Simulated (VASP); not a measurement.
# HfCuGe2 (P4/nmm) in VASP: single point with PBEsol

Aim: the single point of HfCuGe2 with PBEsol.

All numbers are computed with VASP 6.6.1; they aren't measurements. Logs are shortened: lines on timing, memory, paths and dates and some standing lists are left out, and cuts for length are marked.

### 1 The cell of the first run

It takes space group P4/nmm (No. 129, tetragonal). Conventional cell: a = 3.844 Å, b = 3.844 Å, c = 8.815 Å, α = 90.00°, β = 90.00°, γ = 90.00°. Within 3.9 Å of Hf (site symmetry 4mm) lie 9 Ge at 2.82 to 3.87 Å and 4 Cu at 3.00 Å and 4 Hf at 3.84 Å. Cu (site symmetry -4m2) has 4 Ge at 2.48 Å and 4 Cu at 2.72 Å and 4 Hf at 3.00 Å within 3.3 Å. Ge (site symmetry -4m2) has 8 Ge at 2.72 to 3.43 Å and 4 Hf at 2.85 Å within 3.6 Å. Within 3.3 Å of Ge (site symmetry 4mm) lie 4 Cu at 2.48 Å and 4 Hf at 2.82 Å.

### 2 Single point, PBEsol

The input, INCAR:

```
SYSTEM = HfCuGe2
PREC     = Accurate       ! precision mode
ENCUT    = 520            ! plane-wave cutoff, eV
EDIFF    = 1E-6           ! SCF threshold, eV
ISMEAR   = 0              ! smearing method
SIGMA    = 0.15           ! smearing width, eV
LREAL    = .False.        ! projectors in reciprocal space
LASPH    = .True.         ! aspherical terms in the spheres
NELM     = 100            ! most SCF steps
ALGO     = Normal         ! electronic algorithm
ISIF     = 2              ! what is computed and relaxed
LWAVE    = .False.        ! write WAVECAR
LCHARG   = .True.         ! write CHGCAR
GGA      = PS             ! functional
LELF     = .True.         ! ELF
LVHAR    = .True.       
NBANDS   = 59             ! bands
```

The input, KPOINTS:

```
regular mesh
0
Gamma
  10 10 6
  0 0 0
```

The input, POSCAR:

```
HfCuGe2
1.0
    3.8436000000      0.0000000000      0.0000000000
    0.0000000000      3.8436000000      0.0000000000
    0.0000000000      0.0000000000      8.8146000000
Hf Cu Ge
2 2 4
Direct
    0.0000000000      0.5000000000      0.7617715251
    0.5000000000      0.0000000000      0.2382284749
    0.5000000000      0.5000000000      0.5000000000
    0.0000000000      0.0000000000      0.5000000000
    0.5000000000      0.5000000000      0.0000000000
    0.0000000000      0.0000000000      0.0000000000
    0.0000000000      0.5000000000      0.3227609453
    0.5000000000      0.0000000000      0.6772390547
```

Potentials or basis: VASP PAW PBE potentials, release 64 (Hf_pv, Cu, Ge_d).

Started as:

```
$ cat potpaw_PBE.64/Hf_pv/POTCAR potpaw_PBE.64/Cu/POTCAR potpaw_PBE.64/Ge_d/POTCAR > POTCAR
$ mpirun -np 1 vasp_std > vasp.out
```

OUTCAR:

```text
SYSTEM = HfCuGe2
   PREC = Accurate
   ENCUT = 520
   EDIFF = 1E-6
   ISMEAR = 0
   LREAL = .False.
   LASPH = .True.
   NELM = 100
   ISIF = 2
   GGA = PS

 ion  position               nearest neighbor table
   1  0.000  0.500  0.762-   8 2.82   8 2.82   8 2.82   8 2.82   6 2.85   5 2.85   5 2.85   6 2.85
                             3 3.00   4 3.00   4 3.00   3 3.00
   2  0.500  0.000  0.238-   7 2.82   7 2.82   7 2.82   7 2.82   6 2.85   6 2.85   5 2.85   5 2.85
                             4 3.00   3 3.00   4 3.00   3 3.00
   3  0.500  0.500  0.500-   7 2.48   8 2.48   8 2.48   7 2.48   4 2.72   4 2.72   4 2.72   4 2.72
                             1 3.00   2 3.00   2 3.00   1 3.00
   4  0.000  0.000  0.500-   7 2.48   8 2.48   7 2.48   8 2.48   3 2.72   3 2.72   3 2.72   3 2.72
                             2 3.00   1 3.00   2 3.00   1 3.00
   5  0.500  0.500  0.000-   6 2.72   6 2.72   6 2.72   6 2.72   2 2.85   1 2.85   1 2.85   2 2.85

   6  0.000  0.000  0.000-   5 2.72   5 2.72   5 2.72   5 2.72   2 2.85   2 2.85   1 2.85   1 2.85

   7  0.000  0.500  0.323-   3 2.48   4 2.48   4 2.48   3 2.48   2 2.82   2 2.82   2 2.82   2 2.82

   8  0.500  0.000  0.677-   3 2.48   4 2.48   3 2.48   4 2.48   1 2.82   1 2.82   1 2.82   1 2.82

  LATTYP: Found a simple tetragonal cell.
 ALAT       =     3.8436000000
 C/A-ratio  =     2.2933187637

  Lattice vectors:

 A1 = (   3.8436000000,   0.0000000000,   0.0000000000)
 A2 = (   0.0000000000,   3.8436000000,   0.0000000000)
 A3 = (   0.0000000000,   0.0000000000,   8.8146000000)

Analysis of symmetry for initial positions (statically):
=====================================================================
 Subroutine PRICEL returns:
 Original cell was already a primitive cell.

 Routine SETGRP: Setting up the symmetry group for a
 simple tetragonal supercell.

 Subroutine GETGRP returns: Found 16 space group operations
 (whereof  8 operations were pure point group operations)
 out of a pool of 16 trial point group operations.

The static configuration has the point symmetry D_2d.
 The point group associated with its full space group is D_4h.

Analysis of symmetry for dynamics (positions and initial velocities):
=====================================================================
 Subroutine PRICEL returns:
 Original cell was already a primitive cell.

 Routine SETGRP: Setting up the symmetry group for a
 simple tetragonal supercell.

 Subroutine GETGRP returns: Found 16 space group operations
 (whereof  8 operations were pure point group operations)
 out of a pool of 16 trial point group operations.

The dynamic configuration has the point symmetry D_2d.
 The point group associated with its full space group is D_4h.

 Subroutine INISYM returns: Found 16 space group operations
 (whereof  8 operations are pure point group operations),
 and found     1 'primitive' translations

----------------------------------------------------------------------------------------

                                     Primitive cell

  volume of cell :     130.2204

  direct lattice vectors                    reciprocal lattice vectors
     3.843600000  0.000000000  0.000000000     0.260172755  0.000000000  0.000000000
     0.000000000  3.843600000  0.000000000     0.000000000  0.260172755  0.000000000
     0.000000000  0.000000000  8.814600000     0.000000000  0.000000000  0.113448143

  length of vectors
     3.843600000  3.843600000  8.814600000     0.260172755  0.260172755  0.113448143

  position of ions in fractional coordinates (direct lattice)
     0.000000000  0.500000000  0.761771525
     0.500000000  0.000000000  0.238228475
     0.500000000  0.500000000  0.500000000
     0.000000000  0.000000000  0.500000000
     0.500000000  0.500000000  0.000000000
     0.000000000  0.000000000  0.000000000
     0.000000000  0.500000000  0.322760945
     0.500000000  0.000000000  0.677239055

  ion indices of the primitive-cell ions
   primitive index   ion index
                 1           1
                 2           2
                 3           3
                 4           4
                 5           5
                 6           6
                 7           7
                 8           8

----------------------------------------------------------------------------------------

 KPOINTS: regular mesh

Automatic generation of k-mesh.
 Grid dimensions read from file:
 generate k-points for:   10   10    6

 Generating k-lattice:

  Cartesian coordinates                     Fractional coordinates (reciprocal lattice)
     0.026017275  0.000000000  0.000000000     0.100000000  0.000000000  0.000000000
     0.000000000  0.026017275  0.000000000     0.000000000  0.100000000  0.000000000
     0.000000000  0.000000000  0.018908024     0.000000000  0.000000000  0.166666667

  Length of vectors
     0.026017275  0.026017275  0.018908024

  Shift w.r.t. Gamma in fractional coordinates (k-lattice)
     0.000000000  0.000000000  0.000000000

 Subroutine IBZKPT returns following result:
 ===========================================

 Found     84 irreducible k-points:

 Following reciprocal coordinates:
            Coordinates               Weight
  0.000000  0.000000  0.000000      1.000000
  0.100000  0.000000  0.000000      4.000000
  0.200000  0.000000  0.000000      4.000000
  0.300000  0.000000  0.000000      4.000000
  0.400000  0.000000  0.000000      4.000000
  0.500000  0.000000  0.000000      2.000000
[... 16 lines left out ...]
  0.100000  0.000000  0.166667      8.000000
  0.200000  0.000000  0.166667      8.000000
 [... further k-points ...]
   k-points           NKPTS =     84   k-points in BZ     NKDIM =     84   number of bands    NBANDS=     59
   number of dos      NEDOS =    301   number of ions     NIONS =      8
   total plane-waves  NPLWV =  63000
   dimension x,y,z NGX =    30 NGY =   30 NGZ =   70
   dimension x,y,z NGXF=    60 NGYF=   60 NGZF=  140
   ions per type =               2   2   4
   NGX,Y,Z   is equivalent  to a cutoff of  12.98, 12.98, 13.20 a.u.
   NGXF,Y,Z  is equivalent  to a cutoff of  25.95, 25.95, 26.40 a.u.
 SYSTEM =  HfCuGe2
   PREC   = accura    normal or accurate (medium, high low for compatibility)
   ISTART =      0    job   : 0-new  1-cont  2-samecut
   ICHARG =      2    charge: 1-file 2-atom 10-const
   ISPIN  =      1    spin polarized calculation?
   LNONCOLLINEAR =      F non collinear calculations
   LSORBIT =      F    spin-orbit coupling
   LASPH  =      T    aspherical Exc in radial PAW
   ENCUT  =  520.0 eV  38.22 Ry    6.18 a.u.   7.15  7.15 16.39*2*pi/ulx,y,z
   NELM   =    100;   NELMIN=  2; NELMDL= -5     # of ELM steps
   EDIFF  = 0.1E-05   stopping-criterion for ELM
   LREAL  =      F    real-space projection
   EDIFFG = 0.1E-04   stopping-criterion for IOM
   NSW    =      0    number of steps for IOM
   IBRION =     -1    ionic relax: 0-MD 1-quasi-New 2-CG
   NFREE  =      0    steps in history (QN), initial steepest desc. (CG)
   ISIF   =      2    stress and relaxation
   ISYM   =      2    0-nonsym 1-usesym 2-fastsym
   POTIM  = 0.5000    time-step for ionic-motion
   TEBEG  =    0.0;   TEEND  =   0.0 temperature during run
   PSTRESS=    0.0 pullay stress
   NELECT =      98.0000    total number of electrons
   NUPDOWN=      -1.0000    fix difference up-down
   EMIN   =  10.00;   EMAX   =-10.00  energy-range for DOS
   EFERMI =   0.00;   METHOD = LEGACY
   ISMEAR =     0;   SIGMA  =   0.15  broadening in eV -4-tet -1-fermi 0-gaus
   EFERMI_NEDOS =   21; number of points for ismear=-14 and -15
   IALGO  =     38    algorithm
   IMIX   =      4    mixing-type and parameters
     AMIX     =   0.40;   BMIX     =  1.00
     AMIX_MAG =   1.60;   BMIX_MAG =  1.00
  volume/ion in A,a.u.               =      16.28       109.85
  Fermi-wavevector in a.u.,A,eV,Ry     =   1.489100  2.813991 30.169814  2.217419
  Thomas-Fermi vector in A             =   2.602051
   LORBIT       =      0    0 simple, 1 ext, 2 COOP (PROOUT), +10 PAW based schemes
   GGA     = PS    functional components
   LHFCALC =     F    Hartree Fock is set to
   AEXX    =    0.0000 exact exchange contribution
   IVDW    =     0    specifies the selected vdW correction
   LEPSILON=     F    determine dielectric tensor
   LRPA    =     F    only Hartree local field effects (RPA)
 non-spin polarized calculation
 Gauss-broadening in eV      SIGMA  =   0.15
  energy-cutoff  :      520.00
  volume of cell :      130.22
 maximum number of plane-waves:      3544
 NGX is ok and might be reduce to    30
   NGX = 15   NGY = 15   NGZ = 33

 number of electron      97.9999951 magnetization

 Free energy of the ion-electron system (eV)
  ---------------------------------------------------
  ext. energy  EPLUGINS =         0.00000000
  ---------------------------------------------------
  free energy    TOTEN  =       -53.11516651 eV

  energy without entropy =      -53.07920840  energy(sigma->0) =      -53.09718745

 E-fermi :   6.9259     XC(G=0): -12.1501

 val. band max:        6.9207127152   @ k =   0.4000   0.0000   0.3333
 cond. band min:       6.9357521509   @ k =   0.2000   0.1000   0.5000
 fundamental gap:      0.0150394356
 Fermi energy:         6.9259490725

 k-point     1 :       0.0000    0.0000    0.0000
  band No.  band energies     occupation
      1     -23.7495      2.00000
      2     -23.7434      2.00000
      3     -23.7434      2.00000
      4     -23.7430      2.00000
      5     -23.7430      2.00000
      6     -23.7406      2.00000
[... 51 lines left out ...]
     58      11.5843      0.00000
     59      11.8104      0.00000

 k-point     2 :       0.1000    0.0000    0.0000
  band No.  band energies     occupation
      1     -23.7505      2.00000
      2     -23.7501      2.00000
      3     -23.7484      2.00000
      4     -23.7431      2.00000
      5     -23.7428      2.00000
      6     -23.7399      2.00000
[... 1353 lines left out ...]
     58      11.2517      0.00000
     59      11.6355      0.00000

 k-point    24 :       0.2000    0.0000    0.1667
  band No.  band energies     occupation
      1     -23.7686      2.00000
      2     -23.7684      2.00000
      3     -23.7454      2.00000
      4     -23.7424      2.00000
      5     -23.7421      2.00000
      6     -23.7389      2.00000
[... 51 lines left out ...]
     58      11.0049      0.00000
     59      11.8404      0.00000

 [... further k-points ...]

------------------------ aborting loop because EDIFF is reached ----------------------------------------

  FORCE on cell =-STRESS in cart. coord.  units (eV):
  Direction    XX          YY          ZZ          XY          YZ          ZX
  --------------------------------------------------------------------------------------
  -------------------------------------------------------------------------------------
  Total       -4.3126257     -4.3126257     -0.6419801      0.0000000      0.0000000     -0.0000000
  in kB      -53.0607482    -53.0607482     -7.8986556      0.0000000      0.0000000     -0.0000000
  external PRESSURE =     -38.0067173 kB  Pullay stress =       0.0000000 kB

 VOLUME and BASIS-vectors are now :
 -----------------------------------------------------------------------------
  energy-cutoff  :      520.00
  volume of cell :      130.22
      direct lattice vectors                 reciprocal lattice vectors
     3.843600000  0.000000000  0.000000000     0.260172755  0.000000000  0.000000000
     0.000000000  3.843600000  0.000000000     0.000000000  0.260172755  0.000000000
     0.000000000  0.000000000  8.814600000     0.000000000  0.000000000  0.113448143

 POSITION                                       TOTAL-FORCE (eV/Angst)
 -----------------------------------------------------------------------------------
      0.00000      1.92180      6.71471         0.000000     -0.000000     -0.213590
      1.92180      0.00000      2.09989         0.000000      0.000000      0.213590
      1.92180      1.92180      4.40730         0.000000      0.000000      0.000000
      0.00000      0.00000      4.40730         0.000000     -0.000000      0.000000
      1.92180      1.92180      0.00000        -0.000000      0.000000      0.000000
      0.00000      0.00000      0.00000         0.000000     -0.000000      0.000000
      0.00000      1.92180      2.84501         0.000000     -0.000000     -0.004005
      1.92180      0.00000      5.96959         0.000000      0.000000      0.004005
 -----------------------------------------------------------------------------------
    total drift:                                0.000000      0.000000      0.000000

  FREE ENERGIE OF THE ION-ELECTRON SYSTEM (eV)
  ---------------------------------------------------
  free  energy   TOTEN  =       -53.1151665081 eV

  energy  without entropy=      -53.0792083957  energy(sigma->0) =      -53.09718745
```

It took 31 min on 1 thread of Intel Xeon 8259CL, shared host; peak memory 0.62 GiB.

Results:

* Free energy: -53.1152 eV
* Pressure: -3.8 GPa
* Largest force: 0.214 eV/Å
* Band gap on the k mesh: zero (bands 49 and 50 overlap by 2.56 eV)

Forces on the atoms (eV/Å):
```
Hf   0.000  0.000 -0.214
Hf   0.000  0.000  0.214
Cu   0.000  0.000  0.000
Cu   0.000  0.000  0.000
Ge   0.000  0.000  0.000
Ge   0.000  0.000  0.000
Ge   0.000  0.000 -0.004
Ge   0.000  0.000  0.004
```

Stress tensor (GPa, compression positive):
```
-5.31  0.00  0.00
 0.00 -5.31  0.00
 0.00  0.00 -0.79
```

Caveat: the cell stands under tension; the PAW data sets were made with another functional, which shifts forces and pressure a little; spin-orbit coupling is left out, which moves the levels of the heavy elements.
